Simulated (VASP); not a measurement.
# B16As15 (a cell with a defect) in VASP: a series of runs

Runs on B16As15 (a cell with a defect). Level: PBE. Tasks: single point.

Everything below comes from runs of VASP 6.6.1. Logs are shortened: lines on timing, memory, paths and dates and some standing lists are left out, and cuts for length are marked.

**1. The cell of the first run**

The cell holds a defect, 31 atoms: a = 8.330 Å, b = 8.330 Å, c = 8.330 Å, α = 109.47°, β = 109.47°, γ = 109.47°.

**2. Single point, PBE**

Input file INCAR:

```
PREC = Accurate
ENCUT = 420
EDIFF = 1E-6
ISMEAR = 0
SIGMA = 0.01
LREAL = Auto
LASPH = T
NELM = 120
ALGO = Normal
ISIF = 2
LWAVE = F
LCHARG = T
GGA = PE
LELF = T
LVHAR = T
NELECT = 124.0
NBANDS = 82
GGA_COMPAT = F
```

Input file KPOINTS:

```
Automatic mesh
0
Gamma
  1 1 1
  0.25 0.25 0.25
```

Input file POSCAR:

```
B16As15
1.0
   -4.8093418000      4.8093418000     -4.8093418000
    4.8093418000      4.8093418000      4.8093418000
    4.8093418000     -4.8093418000     -4.8093418000
B As
16 15
Direct
    0.0000000000      0.0000000000      0.7500000000
    0.0000000000      0.2500000000      0.5000000000
    0.0000000000      0.5000000000      0.2500000000
    0.0000000000      0.7500000000      0.0000000000
    0.2500000000      0.0000000000      0.5000000000
    0.2500000000      0.2500000000      0.2500000000
    0.2500000000      0.5000000000      0.0000000000
    0.2500000000      0.7500000000      0.7500000000
    0.5000000000      0.0000000000      0.2500000000
    0.5000000000      0.2500000000      0.0000000000
    0.5000000000      0.5000000000      0.7500000000
    0.5000000000      0.7500000000      0.5000000000
    0.7500000000      0.0000000000      0.0000000000
    0.7500000000      0.2500000000      0.7500000000
    0.7500000000      0.5000000000      0.5000000000
    0.7500000000      0.7500000000      0.2500000000
    0.0000000000      0.0000000000      0.0000000000
    0.0000000000      0.2500000000      0.7500000000
    0.0000000000      0.5000000000      0.5000000000
    0.0000000000      0.7500000000      0.2500000000
    0.2500000000      0.0000000000      0.7500000000
    0.2500000000      0.2500000000      0.5000000000
    0.2500000000      0.5000000000      0.2500000000
    0.2500000000      0.7500000000      0.0000000000
    0.5000000000      0.0000000000      0.5000000000
    0.5000000000      0.2500000000      0.2500000000
    0.5000000000      0.5000000000      0.0000000000
    0.5000000000      0.7500000000      0.7500000000
    0.7500000000      0.0000000000      0.2500000000
    0.7500000000      0.2500000000      0.0000000000
    0.7500000000      0.7500000000      0.5000000000
```

Potentials or basis: VASP PAW PBE potentials, release 64 (B, As).

Launch:

```console
cat potpaw_PBE.64/B/POTCAR potpaw_PBE.64/As/POTCAR > POTCAR
mpirun -np 1 vasp_std > vasp.out
```

OUTCAR:

```text
PREC = Accurate
   ENCUT = 420
   EDIFF = 1E-6
   ISMEAR = 0
   LREAL = Auto
   LASPH = T
   NELM = 120
   ISIF = 2
   GGA = PE
   NELECT = 124.0

 ion  position               nearest neighbor table
   1  0.000  0.000  0.750-  17 2.08  18 2.08  21 2.08  31 2.08
   2  0.000  0.250  0.500-  18 2.08  19 2.08  22 2.08  29 2.08
   3  0.000  0.500  0.250-  19 2.08  20 2.08  23 2.08  30 2.08
   4  0.000  0.750  0.000-  17 2.08  20 2.08  24 2.08
   5  0.250  0.000  0.500-  20 2.08  21 2.08  22 2.08  25 2.08
   6  0.250  0.250  0.250-  17 2.08  22 2.08  23 2.08  26 2.08
   7  0.250  0.500  0.000-  18 2.08  23 2.08  24 2.08  27 2.08
   8  0.250  0.750  0.750-  19 2.08  21 2.08  24 2.08  28 2.08
   9  0.500  0.000  0.250-  24 2.08  25 2.08  26 2.08  29 2.08
  10  0.500  0.250  0.000-  21 2.08  26 2.08  27 2.08  30 2.08
  11  0.500  0.500  0.750-  22 2.08  27 2.08  28 2.08
  12  0.500  0.750  0.500-  23 2.08  25 2.08  28 2.08  31 2.08
  13  0.750  0.000  0.000-  17 2.08  28 2.08  29 2.08  30 2.08
  14  0.750  0.250  0.750-  18 2.08  25 2.08  30 2.08
  15  0.750  0.500  0.500-  19 2.08  26 2.08  31 2.08
  16  0.750  0.750  0.250-  20 2.08  27 2.08  29 2.08  31 2.08
  17  0.000  0.000  0.000-   1 2.08   4 2.08   6 2.08  13 2.08
  18  0.000  0.250  0.750-   1 2.08   2 2.08   7 2.08  14 2.08
  19  0.000  0.500  0.500-   2 2.08   3 2.08   8 2.08  15 2.08
  20  0.000  0.750  0.250-   3 2.08   4 2.08   5 2.08  16 2.08
  21  0.250  0.000  0.750-   1 2.08   5 2.08   8 2.08  10 2.08
[... 8 lines left out ...]
  30  0.750  0.250  0.000-   3 2.08  10 2.08  13 2.08  14 2.08
  31  0.750  0.750  0.500-   1 2.08  12 2.08  15 2.08  16 2.08

  LATTYP: Found a body centered cubic cell.
 ALAT       =     9.6186836000

  Lattice vectors:

 A1 = (  -4.8093418000,   4.8093418000,  -4.8093418000)
 A2 = (   4.8093418000,   4.8093418000,   4.8093418000)
 A3 = (   4.8093418000,  -4.8093418000,  -4.8093418000)

Analysis of symmetry for initial positions (statically):
=====================================================================
 Subroutine PRICEL returns:
 Original cell was already a primitive cell.

 Routine SETGRP: Setting up the symmetry group for a
 body centered cubic supercell.

 Subroutine GETGRP returns: Found 24 space group operations
 (whereof  2 operations were pure point group operations)
 out of a pool of 48 trial point group operations.

The static configuration has the point symmetry C_1h.
 The point group associated with its full space group is T_d .

Analysis of symmetry for dynamics (positions and initial velocities):
=====================================================================
 Subroutine PRICEL returns:
 Original cell was already a primitive cell.

 Routine SETGRP: Setting up the symmetry group for a
 body centered cubic supercell.

 Subroutine GETGRP returns: Found 24 space group operations
 (whereof  2 operations were pure point group operations)
 out of a pool of 48 trial point group operations.

The dynamic configuration has the point symmetry C_1h.
 The point group associated with its full space group is T_d .

 Subroutine INISYM returns: Found 24 space group operations
 (whereof  2 operations are pure point group operations),
 and found     1 'primitive' translations

----------------------------------------------------------------------------------------

                                     Primitive cell

  volume of cell :     444.9559

  direct lattice vectors                    reciprocal lattice vectors
    -4.809341800  4.809341800 -4.809341800     0.000000000  0.103964330 -0.103964330
     4.809341800  4.809341800  4.809341800     0.103964330  0.103964330  0.000000000
     4.809341800 -4.809341800 -4.809341800     0.103964330  0.000000000 -0.103964330

  length of vectors
     8.330024349  8.330024349  8.330024349     0.147027766  0.147027766  0.147027766

  position of ions in fractional coordinates (direct lattice)
     0.000000000  0.000000000  0.750000000
     0.000000000  0.250000000  0.500000000
     0.000000000  0.500000000  0.250000000
     0.000000000  0.750000000  0.000000000
     0.250000000  0.000000000  0.500000000
     0.250000000  0.250000000  0.250000000
[... 23 lines left out ...]
     0.750000000  0.250000000  0.000000000
     0.750000000  0.750000000  0.500000000

  ion indices of the primitive-cell ions
   primitive index   ion index
                 1           1
                 2           2
                 3           3
                 4           4
                 5           5
                 6           6
[... 23 lines left out ...]
                30          30
                31          31

----------------------------------------------------------------------------------------

 KPOINTS: Automatic mesh

Automatic generation of k-mesh.
 Grid dimensions read from file:
 generate k-points for:    1    1    1

 Generating k-lattice:

  Cartesian coordinates                     Fractional coordinates (reciprocal lattice)
     0.000000000  0.103964330 -0.103964330     1.000000000  0.000000000  0.000000000
     0.103964330  0.103964330  0.000000000     0.000000000  1.000000000  0.000000000
     0.103964330  0.000000000 -0.103964330     0.000000000  0.000000000  1.000000000

  Length of vectors
     0.147027766  0.147027766  0.147027766

  Shift w.r.t. Gamma in fractional coordinates (k-lattice)
     0.250000000  0.250000000  0.250000000

 Subroutine IBZKPT returns following result:
 ===========================================

 Found      1 irreducible k-points:

 Following reciprocal coordinates:
            Coordinates               Weight
  0.250000  0.250000  0.250000      2.000000
   k-points           NKPTS =      1   k-points in BZ     NKDIM =      1   number of bands    NBANDS=     82
   number of dos      NEDOS =    301   number of ions     NIONS =     31
   total plane-waves  NPLWV = 175616
   dimension x,y,z NGX =    56 NGY =   56 NGZ =   56
   dimension x,y,z NGXF=   112 NGYF=  112 NGZF=  112
   ions per type =              16  15
   NGX,Y,Z   is equivalent  to a cutoff of  11.18, 11.18, 11.18 a.u.
   NGXF,Y,Z  is equivalent  to a cutoff of  22.35, 22.35, 22.35 a.u.
 SYSTEM =  unknown system
   PREC   = accura    normal or accurate (medium, high low for compatibility)
   ISTART =      0    job   : 0-new  1-cont  2-samecut
   ICHARG =      2    charge: 1-file 2-atom 10-const
   ISPIN  =      1    spin polarized calculation?
   LNONCOLLINEAR =      F non collinear calculations
   LSORBIT =      F    spin-orbit coupling
   LASPH  =      T    aspherical Exc in radial PAW
   ENCUT  =  420.0 eV  30.87 Ry    5.56 a.u.  13.92 13.92 13.92*2*pi/ulx,y,z
   NELM   =    120;   NELMIN=  2; NELMDL= -5     # of ELM steps
   EDIFF  = 0.1E-05   stopping-criterion for ELM
   LREAL  =      T    real-space projection
   EDIFFG = 0.1E-04   stopping-criterion for IOM
   NSW    =      0    number of steps for IOM
   IBRION =     -1    ionic relax: 0-MD 1-quasi-New 2-CG
   NFREE  =      0    steps in history (QN), initial steepest desc. (CG)
   ISIF   =      2    stress and relaxation
   ISYM   =      2    0-nonsym 1-usesym 2-fastsym
   POTIM  = 0.5000    time-step for ionic-motion
   TEBEG  =    0.0;   TEEND  =   0.0 temperature during run
   PSTRESS=    0.0 pullay stress
   NELECT =     124.0000    total number of electrons
   NUPDOWN=      -1.0000    fix difference up-down
   EMIN   =  10.00;   EMAX   =-10.00  energy-range for DOS
   EFERMI =   0.00;   METHOD = LEGACY
   ISMEAR =     0;   SIGMA  =   0.01  broadening in eV -4-tet -1-fermi 0-gaus
   EFERMI_NEDOS =   21; number of points for ismear=-14 and -15
   IALGO  =     38    algorithm
   IMIX   =      4    mixing-type and parameters
     AMIX     =   0.40;   BMIX     =  1.00
     AMIX_MAG =   1.60;   BMIX_MAG =  1.00
  volume/ion in A,a.u.               =      14.35        96.86
  Fermi-wavevector in a.u.,A,eV,Ry     =   1.069325  2.020731 15.557665  1.143456
  Thomas-Fermi vector in A             =   2.205001
   LORBIT       =      0    0 simple, 1 ext, 2 COOP (PROOUT), +10 PAW based schemes
   GGA     = PE    functional components
   LHFCALC =     F    Hartree Fock is set to
   AEXX    =    0.0000 exact exchange contribution
   IVDW    =     0    specifies the selected vdW correction
   LEPSILON=     F    determine dielectric tensor
   LRPA    =     F    only Hartree local field effects (RPA)
 non-spin polarized calculation
 Gauss-broadening in eV      SIGMA  =   0.01
  energy-cutoff  :      420.00
  volume of cell :      444.96
 maximum number of plane-waves:      8676
 NGX is ok and might be reduce to    56
   NGX = 27   NGY = 27   NGZ = 27

 number of electron     123.9999996 magnetization

 Free energy of the ion-electron system (eV)
  ---------------------------------------------------
  ext. energy  EPLUGINS =         0.00000000
  ---------------------------------------------------
  free energy    TOTEN  =      -163.73272492 eV

  energy without entropy =     -163.71729869  energy(sigma->0) =     -163.72501181

 E-fermi :   6.6807     XC(G=0): -10.3306

 val. band max:        4.2842912213   @ k =   0.2500   0.2500   0.2500
 cond. band min:       6.6836989670   @ k =   0.2500   0.2500   0.2500
 fundamental gap:      2.3994077457
 Fermi energy:         6.6806533440

 k-point     1 :       0.2500    0.2500    0.2500
  band No.  band energies     occupation
      1      -8.8386      2.00000
      2      -8.8386      2.00000
      3      -8.8386      2.00000
      4      -8.3581      2.00000
      5      -6.6581      2.00000
      6      -6.6581      2.00000
[... 66 lines left out ...]
     73       8.1265      0.00000
     74       8.1450      0.00000
 [bands above 74 left out]

------------------------ aborting loop because EDIFF is reached ----------------------------------------

  FORCE on cell =-STRESS in cart. coord.  units (eV):
  Direction    XX          YY          ZZ          XY          YZ          ZX
  --------------------------------------------------------------------------------------
  -------------------------------------------------------------------------------------
  Total        7.1701280      7.1701280      7.1701280      0.0000000      0.0000000      0.0000000
  in kB       25.8178795     25.8178795     25.8178795      0.0000000      0.0000000      0.0000000
  external PRESSURE =      25.8178795 kB  Pullay stress =       0.0000000 kB

 VOLUME and BASIS-vectors are now :
 -----------------------------------------------------------------------------
  energy-cutoff  :      420.00
  volume of cell :      444.96
      direct lattice vectors                 reciprocal lattice vectors
    -4.809341800  4.809341800 -4.809341800     0.000000000  0.103964330 -0.103964330
     4.809341800  4.809341800  4.809341800     0.103964330  0.103964330  0.000000000
     4.809341800 -4.809341800 -4.809341800     0.103964330  0.000000000 -0.103964330

 POSITION                                       TOTAL-FORCE (eV/Angst)
 -----------------------------------------------------------------------------------
      3.60701     -3.60701     -3.60701        -0.016277     -0.006682     -0.016277
      3.60701     -1.20234     -1.20234         0.006682     -0.016277      0.016277
      3.60701      1.20234      1.20234        -0.016277      0.016277      0.006682
      3.60701      3.60701      3.60701         0.440168      0.440168     -0.440168
      1.20234     -1.20234     -3.60701         0.016277      0.006682     -0.016277
      1.20234      1.20234     -1.20234         0.016277      0.016277     -0.006682
[... 23 lines left out ...]
     -2.40467      4.80934     -2.40467        -0.012455      0.443888      0.443888
      2.40467      4.80934     -2.40467        -0.012455     -0.443888     -0.443888
 -----------------------------------------------------------------------------------
    total drift:                                0.000020      0.000020     -0.000020

  FREE ENERGIE OF THE ION-ELECTRON SYSTEM (eV)
  ---------------------------------------------------
  free  energy   TOTEN  =      -163.7327249227 eV

  energy  without entropy=     -163.7172986907  energy(sigma->0) =     -163.72501181
```

Wall time 2 min (1 thread of Intel Xeon 8259CL, shared host); peak memory 0.39 GiB.

Results:

```
Free energy   : -163.7327 eV
Largest force : 0.762 eV/Å
```

Forces on the atoms (eV/Å):
```
B   -0.016 -0.007 -0.016
B    0.007 -0.016  0.016
B   -0.016  0.016  0.007
B    0.440  0.440 -0.440
B    0.016  0.007 -0.016
B    0.016  0.016 -0.007
B    0.016 -0.016  0.007
B    0.016 -0.007  0.016
B    0.007  0.016 -0.016
B   -0.016  0.007  0.016
B    0.440 -0.440  0.440
B   -0.016 -0.016 -0.007
B   -0.007 -0.016 -0.016
B   -0.440 -0.440 -0.440
B   -0.440  0.440  0.440
B   -0.007  0.016  0.016
As  -0.444 -0.444 -0.012
As   0.444 -0.012  0.444
As   0.444 -0.444  0.012
As  -0.444  0.012  0.444
As   0.000  0.000  0.000
As   0.012  0.444 -0.444
As   0.000  0.000  0.000
As   0.012 -0.444  0.444
As   0.444  0.444 -0.012
As   0.444  0.012 -0.444
As  -0.444  0.444  0.012
As  -0.444 -0.012 -0.444
As   0.000  0.000  0.000
As  -0.012  0.444  0.444
As  -0.012 -0.444 -0.444
```

Levels at points of the mesh, in eV from the Fermi level:
```
           k point  band 57  band 58  band 59  band 60  band 61  band 62  band 63  band 64  band 65  band 66
(0.25, 0.25, 0.25)    -2.40    -2.40    -2.40    -2.40    -2.40     0.00     0.00     0.00     1.07     1.07
```

Caveat: the k points lie up to 0.92 Å⁻¹ apart; the cell carries a net charge on a neutralising background, which shifts energy and pressure; the cell is charged against a uniform background, so pressure and absolute levels hang on convention.

(Continued in part 2 of 2.)
